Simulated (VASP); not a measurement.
Sn (diamond): computed properties

All values below come from PBEsol GGA, VASP's PBE PAW potentials (set 64) (plane waves; VASP).

```yaml
space_group: Fd-3m (227)
cell: a = b = c = 6.5379 Å, α = β = γ = 90.00°
volume_per_atom: 34.93 Å^3/atom
band gap (over mesh and band path): none (metal, semimetal or under 0.01 eV)
hill_bulk_modulus: 409 kbar
hill_shear_modulus: 16.6 GPa
Poisson's ratio: 0.322
band_gap_with_spin_orbit_coupling: none (metallic)
density: 5.64 g/cm³
optical Γ-point spectrum: 173 (×3) cm⁻¹
C11: 59.6 GPa
C12: 31.5 GPa
C44: 18.4 GPa
```

Space group Fd-3m, origin choice 1 (No. 227); a = 6.538 Å, b = 6.538 Å, c = 6.538 Å, α = 90.00°, β = 90.00°, γ = 90.00°

```tsv
atom	site	symmetry	x	y	z
Sn	8b	-43m	0.5000	0.5000	0.5000
```
(The calculation used a cell of 2 atoms; values per cell refer to that cell.)

Measured: a 6.477 Å at 0 K (computed value off by +0.9 %), as given by Daniel Mejia-Rodriguez et al., Physical Review B (2018), arXiv:1807.09216 [static lattice: zero-point anharmonic expansion removed]. Finite-difference elastic constants of metals are sensitive to mesh and smearing; shear constants can be off by tens of GPa. In a zero-gap semimetal like this one, C44 and the optical mode both depend on how the k-mesh (here 11 × 11 × 11, Γ-centred) samples the band touching at Γ, and both may come out too soft. Unless said otherwise, spin-orbit coupling is left out, though it shifts the bands of the heavy elements here.

The compound is Sn in the diamond structure, grey tin, stable below 13 °C. It was relaxed first. Symmetry was kept, so distortions that lower it aren't found.
